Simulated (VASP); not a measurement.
# ReB2 (P6_3/mmc) in VASP: relaxation of cell and atoms with r2SCAN

Aim: the relaxation of cell and atoms of ReB2 with r2SCAN.

All numbers are computed with VASP 6.6.1; they aren't measurements. Logs are shortened: lines on timing, memory, paths and dates and some standing lists are left out, and cuts for length are marked.

## 1. Starting point

It takes space group P6_3/mmc (No. 194, hexagonal). The conventional cell has a = 2.900 Å, b = 2.900 Å, c = 7.478 Å, α = 90.00°, β = 90.00°, γ = 120.00°. Re (site symmetry -6m2) has 8 B at 2.23 to 2.26 Å as nearest neighbours. B (site symmetry 3m) has 3 B at 1.82 Å as nearest neighbours.

## 2. Relaxation of cell and atoms, r2SCAN

POSCAR

```
ReB2
1.0
    2.9000000000      0.0000000000      0.0000000000
   -1.4500000000      2.5114736710      0.0000000000
    0.0000000000      0.0000000000      7.4780000000
Re B
2 4
Direct
    0.3333333333      0.6666666667      0.2500000000
    0.6666666667      0.3333333333      0.7500000000
    0.3333333333      0.6666666667      0.5480000000
    0.6666666667      0.3333333333      0.0480000000
    0.3333333333      0.6666666667      0.9520000000
    0.6666666667      0.3333333333      0.4520000000
```

INCAR.step1

```
SYSTEM = ReB2
PREC = Accurate ; ENCUT = 600
ISMEAR = 0 ; SIGMA = 0.1
LREAL = .FALSE. ; LASPH = .TRUE.
NELM = 100 ; GGA = PE
ALGO = Normal ; EDIFF = 1E-4
LWAVE = .TRUE. ; LCHARG = .FALSE.
```

INCAR.step2

```
SYSTEM = ReB2
PREC = Accurate ; ENCUT = 600
EDIFF = 1E-6 ; ISMEAR = 0
SIGMA = 0.1 ; LREAL = .FALSE.
LASPH = .TRUE. ; NELM = 100
ALGO = Normal ; ISIF = 3
LWAVE = .FALSE. ; LCHARG = .FALSE.
METAGGA = R2SCAN ; LMIXTAU = .TRUE.
IBRION = 2 ; NSW = 100
EDIFFG = -0.005 ; ISTART = 1
```

KPOINTS

```
regular mesh
0
G
  15 15 6
  0 0 0
```

Potentials or basis: VASP PAW PBE potentials, release 64 (Re, B).

Launch:

```console
$ cat potpaw_PBE.64/Re/POTCAR potpaw_PBE.64/B/POTCAR > POTCAR
$ cp INCAR.step1 INCAR
$ mpirun -np 1 vasp_std > vasp.out
$ cp INCAR.step2 INCAR
$ mpirun -np 1 vasp_std > vasp.out
```

OUTCAR:

```text
SYSTEM = ReB2
   PREC = Accurate
   ENCUT = 600
   EDIFF = 1E-6
   ISMEAR = 0
   LREAL = .FALSE.
   LASPH = .TRUE.
   NELM = 100
   ISIF = 3
   METAGGA = R2SCAN
   IBRION = 2
   NSW = 100
   EDIFFG = -0.005
   ISTART = 1

 ion  position               nearest neighbor table
   1  0.333  0.667  0.250-   3 2.23   5 2.23   4 2.26   6 2.26   4 2.26   6 2.26   4 2.26   6 2.26

   2  0.667  0.333  0.750-   4 2.23   6 2.23   3 2.26   5 2.26   3 2.26   5 2.26   5 2.26   3 2.26

   3  0.333  0.667  0.548-   6 1.82   6 1.82   6 1.82   1 2.23   2 2.26   2 2.26   2 2.26
   4  0.667  0.333  0.048-   5 1.82   5 1.82   5 1.82   2 2.23   1 2.26   1 2.26   1 2.26
   5  0.333  0.667  0.952-   4 1.82   4 1.82   4 1.82   1 2.23   2 2.26   2 2.26   2 2.26
   6  0.667  0.333  0.452-   3 1.82   3 1.82   3 1.82   2 2.23   1 2.26   1 2.26   1 2.26

  LATTYP: Found a hexagonal cell.
 ALAT       =     2.9000000000
 C/A-ratio  =     2.5786206897

  Lattice vectors:

 A1 = (   2.9000000000,   0.0000000000,   0.0000000000)
 A2 = (  -1.4500000000,   2.5114736710,   0.0000000000)
 A3 = (   0.0000000000,   0.0000000000,   7.4780000000)

Analysis of symmetry for initial positions (statically):
=====================================================================
 Subroutine PRICEL returns:
 Original cell was already a primitive cell.

 Routine SETGRP: Setting up the symmetry group for a
 hexagonal supercell.

 Subroutine GETGRP returns: Found 24 space group operations
 (whereof 12 operations were pure point group operations)
 out of a pool of 24 trial point group operations.

The static configuration has the point symmetry D_3d.
 The point group associated with its full space group is D_6h.

Analysis of symmetry for dynamics (positions and initial velocities):
=====================================================================
 Subroutine PRICEL returns:
 Original cell was already a primitive cell.

 Routine SETGRP: Setting up the symmetry group for a
 hexagonal supercell.

 Subroutine GETGRP returns: Found 24 space group operations
 (whereof 12 operations were pure point group operations)
 out of a pool of 24 trial point group operations.

The dynamic configuration has the point symmetry D_3d.
 The point group associated with its full space group is D_6h.

 Subroutine INISYM returns: Found 24 space group operations
[... 114 lines left out ...]
   TEBEG  =    0.0;   TEEND  =   0.0 temperature during run
   PSTRESS=    0.0 pullay stress
   NELECT =      26.0000    total number of electrons
   NUPDOWN=      -1.0000    fix difference up-down
   EMIN   =  10.00;   EMAX   =-10.00  energy-range for DOS
   EFERMI =   0.00;   METHOD = LEGACY
   ISMEAR =     0;   SIGMA  =   0.10  broadening in eV -4-tet -1-fermi 0-gaus
   EFERMI_NEDOS =   21; number of points for ismear=-14 and -15
   IALGO  =     38    algorithm
   IMIX   =      4    mixing-type and parameters
     AMIX     =   0.40;   BMIX     =  1.00
     AMIX_MAG =   1.60;   BMIX_MAG =  1.00
  volume/ion in A,a.u.               =       9.08        61.26
  Fermi-wavevector in a.u.,A,eV,Ry     =   1.279466  2.417839 22.273173  1.637032
  Thomas-Fermi vector in A             =   2.411949
   LORBIT       =      0    0 simple, 1 ext, 2 COOP (PROOUT), +10 PAW based schemes
   METAGGA = R2SCAN    functional components
   LHFCALC =     F    Hartree Fock is set to
   AEXX    =    0.0000 exact exchange contribution
   IVDW    =     0    specifies the selected vdW correction
   LEPSILON=     F    determine dielectric tensor
   LRPA    =     F    only Hartree local field effects (RPA)
 conjugate gradient relaxation of ions
 non-spin polarized calculation
 Gauss-broadening in eV      SIGMA  =   0.10
  energy-cutoff  :      600.00
  volume of cell :       54.46
 maximum number of plane-waves:      1836
 NGX is ok and might be reduce to    24
   NGX = 11   NGY = 11   NGZ = 29

--------------------------------------- Ionic step        1  -------------------------------------------

 number of electron      25.9999999 magnetization

 Free energy of the ion-electron system (eV)
  ---------------------------------------------------
  ext. energy  EPLUGINS =         0.00000000
  ---------------------------------------------------
  free energy    TOTEN  =      -136.93161740 eV

  energy without entropy =     -136.92590197  energy(sigma->0) =     -136.92875969

------------------------ aborting loop because EDIFF is reached ----------------------------------------

  FORCE on cell =-STRESS in cart. coord.  units (eV):
  Direction    XX          YY          ZZ          XY          YZ          ZX
  --------------------------------------------------------------------------------------
  -------------------------------------------------------------------------------------
  Total        0.5658167      0.5658167      0.0905999     -0.0000000      0.0000000      0.0000000
  in kB       16.6446330     16.6446330      2.6651766     -0.0000000      0.0000000      0.0000000
  external PRESSURE =      11.9848142 kB  Pullay stress =       0.0000000 kB
[... 267 lines left out ...]
--------------------------------------- Ionic step        8  -------------------------------------------

 number of electron      26.0000000 magnetization

 Free energy of the ion-electron system (eV)
  ---------------------------------------------------
  ext. energy  EPLUGINS =         0.00000000
  ---------------------------------------------------
  free energy    TOTEN  =      -136.93278574 eV

  energy without entropy =     -136.92699069  energy(sigma->0) =     -136.92988821

 E-fermi :   7.8961     XC(G=0): -14.1581

 val. band max:        7.8827037953   @ k =   0.3333   0.2000   0.3333
 cond. band min:       7.9031698466   @ k =   0.2000   0.2000   0.3333
 fundamental gap:      0.0204660513
 Fermi energy:         7.8961405956

 k-point     1 :       0.0000    0.0000    0.0000
  band No.  band energies     occupation
      1      -7.0947      2.00000
      2      -4.8292      2.00000
      3      -2.5388      2.00000
      4       0.6802      2.00000
      5       4.1819      2.00000
      6       4.2179      2.00000
[... 457 lines left out ...]
      4      -0.9515      2.00000
      5       1.3068      2.00000
      6       1.3913      2.00000
[... 9 lines left out ...]
     16      11.9713      0.00000
     17      12.2158      0.00000

 [... further k-points ...]

------------------------ aborting loop because EDIFF is reached ----------------------------------------

  FORCE on cell =-STRESS in cart. coord.  units (eV):
  Direction    XX          YY          ZZ          XY          YZ          ZX
  --------------------------------------------------------------------------------------
  -------------------------------------------------------------------------------------
  Total       -0.0169243     -0.0169243      0.0057434     -0.0000000      0.0000000      0.0000000
  in kB       -0.4959435     -0.4959435      0.1683039     -0.0000000      0.0000000      0.0000000
  external PRESSURE =      -0.2745277 kB  Pullay stress =       0.0000000 kB
[... 21 lines left out ...]
  FREE ENERGIE OF THE ION-ELECTRON SYSTEM (eV)
  ---------------------------------------------------
  free  energy   TOTEN  =      -136.9327857361 eV

  energy  without entropy=     -136.9269906938  energy(sigma->0) =     -136.92988821

 reached required accuracy - stopping structural energy minimisation
```

OUTCAR.step1:

```text
SYSTEM = ReB2
   PREC = Accurate
   ENCUT = 600
   ISMEAR = 0
   LREAL = .FALSE.
   LASPH = .TRUE.
   NELM = 100
[... 722 lines left out ...]
      1.45000      0.83716      0.35894        -0.000000      0.000000     -0.099077
     -0.00000      1.67432      7.11906         0.000000     -0.000000      0.099077
      1.45000      0.83716      3.38006        -0.000000      0.000000      0.099077
 -----------------------------------------------------------------------------------
    total drift:                               -0.000000      0.000000     -0.000000

  FREE ENERGIE OF THE ION-ELECTRON SYSTEM (eV)
  ---------------------------------------------------
  free  energy   TOTEN  =       -54.1845869539 eV

  energy  without entropy=      -54.1787096335  energy(sigma->0) =      -54.18164829
```

Wall time 20 min (1 thread of Intel Xeon Platinum 8259CL at 2.50GHz (Skylake/Cascade Lake), shared host); peak memory 0.29 GiB.

What came out:

```
Free energy                            : -136.9328 eV
Relaxed volume                         : 9.11 Å³/atom
Relaxed cell                           : a = 2.906 Å, b = 2.906 Å, c = 7.477 Å, α = 90.00°, β = 90.00°, γ = 120.00°
Space group after relaxing (to 0.05 Å) : P6_3/mmc (No. 194)
Energy gained by relaxing              : 0.2 meV/atom
Ionic steps                            : 8
Pressure after relaxing                : 0.0 GPa
Band gap on the k mesh                 : none (metal or under the smearing width)
```

Step by step:
| step | energy change (eV) | largest force (eV/Å) | pressure (GPa) | volume (Å³) |
| --- | --- | --- | --- | --- |
| 1 | 0.0000 | 0.0420 | 1.20 | 54.46 |
| 2 | 0.0012 | 0.0306 | -2.03 | 55.00 |
| 3 | -0.0011 | 0.0122 | -0.14 | 54.68 |
| 4 | -0.0011 | 0.0114 | -0.15 | 54.69 |
| 5 | -0.0011 | 0.0096 | -0.27 | 54.71 |
| 6 | -0.0011 | 0.0106 | -0.25 | 54.69 |
| 7 | -0.0011 | 0.0143 | 0.21 | 54.65 |
| 8 | -0.0012 | 0.0002 | -0.03 | 54.67 |

Final structure:
```cif
data_structure
_symmetry_space_group_name_H-M 'P 1'
_symmetry_Int_Tables_number 1
_cell_length_a 2.9059
_cell_length_b 2.9059
_cell_length_c 7.4765
_cell_angle_alpha 90.000
_cell_angle_beta 90.000
_cell_angle_gamma 120.000
_cell_volume 54.67
loop_
_atom_site_label
_atom_site_type_symbol
_atom_site_fract_x
_atom_site_fract_y
_atom_site_fract_z
_atom_site_occupancy
Re1 Re 0.33333 0.66667 0.25000 1
Re2 Re 0.66667 0.33333 0.75000 1
B1 B 0.33333 0.66667 0.54785 1
B2 B 0.66667 0.33333 0.04785 1
B3 B 0.33333 0.66667 0.95215 1
B4 B 0.66667 0.33333 0.45215 1
```

Levels at points of the mesh, in eV from the Fermi level:
```
           k point  band 10  band 11  band 12  band 13  band 14  band 15  band 16  band 17
(0.00, 0.00, 0.00)    -2.41    -2.24    -2.24     0.16     0.16     2.57     2.57     4.29
(0.00, 0.00, 0.50)    -2.76    -1.06    -1.06    -1.06    -1.06     4.01     4.01     4.01
```

Caveat: the PAW data sets were made with another functional, which shifts forces and pressure a little.
